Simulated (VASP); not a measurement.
A run of VASP 6.6.1 is set up as follows.

Contents of INCAR:

```
SYSTEM = In3Cu
PREC     = Accurate       ! precision mode
ENCUT    = 520            ! plane-wave cutoff, eV
EDIFF    = 1E-7           ! SCF threshold, eV
ISMEAR   = 0              ! smearing method
SIGMA    = 0.1            ! smearing width, eV
LREAL    = .False.        ! projectors in reciprocal space
LASPH    = .True.         ! aspherical terms in the spheres
NELM     = 100            ! most SCF steps
ALGO     = Fast           ! electronic algorithm
ISIF     = 2              ! what is computed and relaxed
LWAVE    = .False.        ! write WAVECAR
LCHARG   = .False.        ! write CHGCAR
GGA      = PS             ! functional
NBANDS   = 33             ! bands
```

File KPOINTS:

```
regular mesh
0
Gamma
  10 10 10
  0 0 0
```

The input POSCAR:

```
In3Cu
1.0
    4.5041946263      0.0000000000      0.0000000000
    0.0000000000      4.5041946263      0.0000000000
    0.0000000000      0.0000000000      4.5041946263
In Cu
3 1
Direct
    0.0000000000      0.5000000000      0.5000000000
    0.5000000000      0.0000000000      0.5000000000
    0.5000000000      0.5000000000      0.0000000000
    0.0000000000      0.0000000000      0.0000000000
```

Potentials or basis: VASP PAW PBE potentials, release 64 (In_d, Cu).

Command:

```bash
$ cat potpaw_PBE.64/In_d/POTCAR potpaw_PBE.64/Cu/POTCAR > POTCAR
$ mpirun -np 1 vasp_std > vasp.out
```

Problem. What does it give for the band gap on the k mesh?

Solution. None (metal or under the smearing width).

Problem. What does it give for the pressure?

Solution. -3.4 GPa.

Caveat: the PAW data sets were made with another functional, which shifts forces and pressure a little.

Run time: the PBEsol single point behind this (4 atoms in its input) needed 2.6 min (wall time) on one MPI rank of AMD EPYC 9R45 (Zen 5). The host was shared with other jobs, which can slow a run.
